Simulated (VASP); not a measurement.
# BeAu (P2_13) in VASP: a series of runs, part 2 of 3

VASP 6.6.1.

## (3) Single point, PBEsol

This run uses another cell than the first one, of 11.50 Å³/atom, 1.034 times its volume.

File INCAR:

```
SYSTEM = BeAu
PREC = Accurate ; ENCUT = 520
EDIFF = 1E-7 ; ISMEAR = 0
SIGMA = 0.1 ; LREAL = .FALSE.
LASPH = .TRUE. ; NELM = 80
ALGO = Fast ; ISIF = 2
LWAVE = .FALSE. ; LCHARG = .FALSE.
GGA = PS ; NBANDS = 36
```

File KPOINTS:

```
Automatic mesh
0
G
  8 8 8
  0 0 0
```

File POSCAR:

```
BeAu
1.0
    4.5146138011      0.0000000000      0.0000000000
    0.0000000000      4.5146138011      0.0000000000
    0.0000000000      0.0000000000      4.5146138011
Be Au
4 4
Direct
    0.8460907433      0.8460907433      0.8460907433
    0.6539092567      0.1539092567      0.3460907433
    0.3460907433      0.6539092567      0.1539092567
    0.1539092567      0.3460907433      0.6539092567
    0.1546477624      0.1546477624      0.1546477624
    0.3453522376      0.8453522376      0.6546477624
    0.6546477624      0.3453522376      0.8453522376
    0.8453522376      0.6546477624      0.3453522376
```

Potentials or basis: VASP PAW PBE potentials, release 64 (Be, Au).

Command:

```
cat potpaw_PBE.64/Be/POTCAR potpaw_PBE.64/Au/POTCAR > POTCAR
mpirun -np 1 vasp_std > vasp.out
```

OUTCAR:

```text
SYSTEM = BeAu
   PREC = Accurate
   ENCUT = 520
   EDIFF = 1E-7
   ISMEAR = 0
   LREAL = .FALSE.
   LASPH = .TRUE.
   NELM = 80
   ISIF = 2
   GGA = PS

 ion  position               nearest neighbor table
   1  0.846  0.846  0.846-   5 2.41   6 2.41   7 2.41   8 2.41   7 2.42   6 2.42   8 2.42
   2  0.654  0.154  0.346-   6 2.41   5 2.41   7 2.41   8 2.41   5 2.42   8 2.42   7 2.42
   3  0.346  0.654  0.154-   7 2.41   6 2.41   5 2.41   8 2.41   5 2.42   8 2.42   6 2.42
   4  0.154  0.346  0.654-   8 2.41   6 2.41   7 2.41   5 2.41   7 2.42   6 2.42   5 2.42
   5  0.155  0.155  0.155-   1 2.41   2 2.41   3 2.41   4 2.41   3 2.42   2 2.42   4 2.42   6 2.79
                             6 2.79   7 2.79   8 2.79   8 2.79   7 2.79
   6  0.345  0.845  0.655-   2 2.41   1 2.41   3 2.41   4 2.41   1 2.42   4 2.42   3 2.42   7 2.79
[... 1159 lines left out ...]
  external PRESSURE =     193.3785578 kB  Pullay stress =       0.0000000 kB

 VOLUME and BASIS-vectors are now :
 -----------------------------------------------------------------------------
  energy-cutoff  :      520.00
  volume of cell :       92.02
      direct lattice vectors                 reciprocal lattice vectors
     4.514613801  0.000000000  0.000000000     0.221502889  0.000000000  0.000000000
     0.000000000  4.514613801  0.000000000     0.000000000  0.221502889  0.000000000
     0.000000000  0.000000000  4.514613801     0.000000000  0.000000000  0.221502889

 POSITION                                       TOTAL-FORCE (eV/Angst)
 -----------------------------------------------------------------------------------
      3.81977      3.81977      3.81977         0.003016      0.003016      0.003016
      2.95215      0.69484      1.56247        -0.003016     -0.003016      0.003016
      1.56247      2.95215      0.69484         0.003016     -0.003016     -0.003016
      0.69484      1.56247      2.95215        -0.003016      0.003016     -0.003016
      0.69817      0.69817      0.69817         0.011050      0.011050      0.011050
      1.55913      3.81644      2.95548        -0.011050     -0.011050      0.011050
      2.95548      1.55913      3.81644         0.011050     -0.011050     -0.011050
      3.81644      2.95548      1.55913        -0.011050      0.011050     -0.011050
 -----------------------------------------------------------------------------------
    total drift:                               -0.000000     -0.000000     -0.000000

  FREE ENERGIE OF THE ION-ELECTRON SYSTEM (eV)
  ---------------------------------------------------
  free  energy   TOTEN  =       -32.8515916942 eV

  energy  without entropy=      -32.8445976374  energy(sigma->0) =      -32.84809467
```

OSZICAR:

```text
N       E                     dE             d eps       ncg     rms          rms(c)
DAV:   1     0.292842500325E+03    0.29284E+03   -0.25718E+04  3240   0.138E+03
DAV:   2    -0.276110831203E+02   -0.32045E+03   -0.30659E+03  3436   0.307E+02
DAV:   3    -0.388654699355E+02   -0.11254E+02   -0.11081E+02  4072   0.613E+01
DAV:   4    -0.390140758163E+02   -0.14861E+00   -0.14824E+00  3812   0.765E+00
DAV:   5    -0.390164359436E+02   -0.23601E-02   -0.23595E-02  3948   0.973E-01    0.269E+01
RMM:   6    -0.329898054642E+02    0.60266E+01   -0.19188E+01  3242   0.213E+01    0.137E+01
RMM:   7    -0.329178143904E+02    0.71991E-01   -0.10884E+00  3616   0.439E+00    0.685E+00
RMM:   8    -0.328513171459E+02    0.66497E-01   -0.85544E-02  3817   0.131E+00    0.864E-01
RMM:   9    -0.328513427380E+02   -0.25592E-04   -0.11696E-02  3841   0.501E-01    0.252E-01
RMM:  10    -0.328515726575E+02   -0.22992E-03   -0.29390E-03  3921   0.261E-01    0.716E-02
RMM:  11    -0.328515786429E+02   -0.59855E-05   -0.67579E-04  3759   0.149E-01    0.305E-02
RMM:  12    -0.328515885616E+02   -0.99187E-05   -0.18519E-04  3976   0.657E-02    0.166E-02
RMM:  13    -0.328515914987E+02   -0.29370E-05   -0.32675E-05  3972   0.296E-02    0.156E-02
RMM:  14    -0.328515914803E+02    0.18325E-07   -0.66071E-06  3815   0.125E-02    0.770E-03
RMM:  15    -0.328515918739E+02   -0.39352E-06   -0.11756E-06  3377   0.555E-03    0.258E-03
RMM:  16    -0.328515915313E+02    0.34259E-06   -0.36297E-07  2837   0.355E-03    0.423E-03
RMM:  17    -0.328515916367E+02   -0.10547E-06   -0.90147E-08  2062   0.154E-03    0.238E-03
RMM:  18    -0.328515916942E+02   -0.57477E-07   -0.26322E-08  2072   0.104E-03
   1 F= -.32851592E+02 E0= -.32848095E+02  d E =-.699406E-02
```

stdout:

```text
POSCAR found type information on POSCAR BeAu
 POSCAR found :  2 types and       8 ions
 scaLAPACK will be used
 -----------------------------------------------------------------------------
|                                                                             |
|                                                                             |
|     You enforced a specific xc type in the INCAR file but a different       |
|     I HOPE YOU KNOW WHAT YOU ARE DOING!                                     |
|                                                                             |
 -----------------------------------------------------------------------------

 LDA part: xc-table for (Slater+PW92), standard interpolation
 POSCAR, INCAR and KPOINTS ok, starting setup
 FFT: planning ... GRIDC
 FFT: planning ... GRID_SOFT
 FFT: planning ... GRID
 WAVECAR not read
 entering main loop
```

Run time: 2.2 min. Hardware: 1 thread of Intel Xeon Platinum 8488C (Sapphire Rapids), shared host; peak memory 0.25 GiB.

What came out:

```
Free energy            : -32.8516 eV
Pressure               : 19.3 GPa
Largest force          : 0.019 eV/Å
Band gap on the k mesh : none (metal or under the smearing width)
```

Forces on the atoms (eV/Å):
```
Be   0.003  0.003  0.003
Be  -0.003 -0.003  0.003
Be   0.003 -0.003 -0.003
Be  -0.003  0.003 -0.003
Au   0.011  0.011  0.011
Au  -0.011 -0.011  0.011
Au   0.011 -0.011 -0.011
Au  -0.011  0.011 -0.011
```

Levels at points of the mesh, in eV from the Fermi level:
```tsv
k point	band 22	band 23	band 24	band 25	band 26	band 27	band 28	band 29	band 30	band 31
(0.00, 0.00, 0.00)	-2.48	-2.48	-2.48	-0.38	-0.38	-0.38	4.66	4.66	5.04	5.04
(0.50, 0.00, 0.00)	-3.64	-2.10	-2.10	-0.50	-0.50	1.26	1.26	3.33	3.33	5.59
(0.50, 0.50, 0.00)	-4.00	-3.71	-3.71	0.25	0.25	1.30	1.30	3.97	3.97	4.42
(0.50, 0.50, 0.50)	-3.71	-3.71	-3.71	-1.71	-1.71	-1.71	-1.71	7.33	7.33	7.33
```

Caveat: so large a pressure means that the cell lies far from this level's equilibrium, or that cutoff or potentials fall short; the potentials were made for another functional, which shifts forces and pressure.

## (4) Single point, PBEsol

This run uses another cell than the first one, of 11.88 Å³/atom, 1.068 times its volume.

File INCAR:

```
SYSTEM = BeAu
PREC = Accurate
ENCUT = 520
EDIFF = 1E-7
ISMEAR = 0
SIGMA = 0.1
LREAL = .False.
LASPH = .True.
NELM = 60
ALGO = Fast
ISIF = 2
LWAVE = .False.
LCHARG = .True.
GGA = PS
LELF = .True.
LVHAR = .True.
NBANDS = 36
```

File KPOINTS:

```
regular mesh
0
Gamma
  8 8 8
  0 0 0
```

File POSCAR:

```
BeAu
1.0
    4.5636895351      0.0000000000      0.0000000000
    0.0000000000      4.5636895351      0.0000000000
    0.0000000000      0.0000000000      4.5636895351
Be Au
4 4
Direct
    0.8461155894      0.8461155894      0.8461155894
    0.6538844106      0.1538844106      0.3461155894
    0.3461155894      0.6538844106      0.1538844106
    0.1538844106      0.3461155894      0.6538844106
    0.1542988739      0.1542988739      0.1542988739
    0.3457011261      0.8457011261      0.6542988739
    0.6542988739      0.3457011261      0.8457011261
    0.8457011261      0.6542988739      0.3457011261
```

Command:

```
cat potpaw_PBE.64/Be/POTCAR potpaw_PBE.64/Au/POTCAR > POTCAR
mpirun -np 1 vasp_std > vasp.out
```

Wall time 2.5 min (1 thread of Intel Xeon Platinum 8488C (Sapphire Rapids), shared host); peak memory 0.27 GiB.

It converged, with:

```yaml
Free_energy: -33.1444 eV
Pressure: 11.7 GPa
Band_gap_on_the_k_mesh: none (metal or under the smearing width)
```

Forces in eV/Å, atoms in the order of the input:
```
Be  -0.001 -0.001 -0.001
Be   0.001  0.001 -0.001
Be  -0.001  0.001  0.001
Be   0.001 -0.001  0.001
Au   0.002  0.002  0.002
Au  -0.002 -0.002  0.002
Au   0.002 -0.002 -0.002
Au  -0.002  0.002 -0.002
```

Levels at points of the mesh, in eV from the Fermi level:
```tsv
k point	band 24	band 25	band 26	band 27	band 28	band 29
(0.00, 0.00, 0.00)	-2.43	-0.39	-0.39	-0.39	4.57	4.57
(0.50, 0.00, 0.00)	-2.02	-0.48	-0.48	1.18	1.18	3.20
(0.50, 0.50, 0.00)	-3.64	0.27	0.27	1.26	1.26	3.82
(0.50, 0.50, 0.50)	-3.63	-1.70	-1.70	-1.70	-1.70	7.20
```

Caveat: the PAW data sets were made with another functional, which shifts forces and pressure a little. Spin-orbit coupling is left out, which matters for the levels of Au.

## (5) Single point, PBEsol

This run uses another cell than the first one, of 12.26 Å³/atom, 1.102 times its volume.

File INCAR:

```
  ALGO = Fast
  EDIFF = 1E-6
  ENCUT = 520
  GGA = PS
  ISIF = 2
  ISMEAR = 0
  LASPH = True
  LCHARG = True
  LELF = True
  LREAL = False
  LVHAR = True
  LWAVE = False
  NBANDS = 36
  NELM = 60
  PREC = Accurate
  SIGMA = 0.1
```

File KPOINTS:

```
k-points
0
Gamma
  8 8 8
```

File POSCAR:

```
BeAu
1.0
    4.6117319027      0.0000000000      0.0000000000
    0.0000000000      4.6117319027      0.0000000000
    0.0000000000      0.0000000000      4.6117319027
Be Au
4 4
Direct
    0.8458251499      0.8458251499      0.8458251499
    0.6541748501      0.1541748501      0.3458251499
    0.3458251499      0.6541748501      0.1541748501
    0.1541748501      0.3458251499      0.6541748501
    0.1531525102      0.1531525102      0.1531525102
    0.3468474898      0.8468474898      0.6531525102
    0.6531525102      0.3468474898      0.8468474898
    0.8468474898      0.6531525102      0.3468474898
```

Command:

```
cat potpaw_PBE.64/Be/POTCAR potpaw_PBE.64/Au/POTCAR > POTCAR
mpirun -np 1 vasp_std > vasp.out
```

Wall time 1.7 min (1 thread of Intel Xeon Platinum 8488C (Sapphire Rapids), shared host); peak memory 0.28 GiB.

The run converged. Its results:

```
Free energy            : -33.3037 eV
Pressure               : 5.3 GPa
Largest force          : 0.019 eV/Å
Band gap on the k mesh : none (metal or under the smearing width)
```

Forces in eV/Å, atoms in the order of the input:
```
Be   0.003  0.003  0.003
Be  -0.003 -0.003  0.003
Be   0.003 -0.003 -0.003
Be  -0.003  0.003 -0.003
Au   0.011  0.011  0.011
Au  -0.011 -0.011  0.011
Au   0.011 -0.011 -0.011
Au  -0.011  0.011 -0.011
```

Levels at points of the mesh, in eV from the Fermi level:
| k point | band 24 | band 25 | band 26 | band 27 | band 28 | band 29 |
| --- | --- | --- | --- | --- | --- | --- |
| (0.00, 0.00, 0.00) | -2.38 | -0.39 | -0.39 | -0.39 | 4.49 | 4.49 |
| (0.50, 0.00, 0.00) | -1.94 | -0.48 | -0.48 | 1.11 | 1.11 | 3.06 |
| (0.50, 0.50, 0.00) | -3.58 | 0.29 | 0.29 | 1.23 | 1.23 | 3.67 |
| (0.50, 0.50, 0.50) | -3.55 | -1.69 | -1.69 | -1.69 | -1.69 | 7.06 |

Caveat: the PAW data sets were made with another functional, which shifts forces and pressure a little.

(Continued in part 3 of 3.)
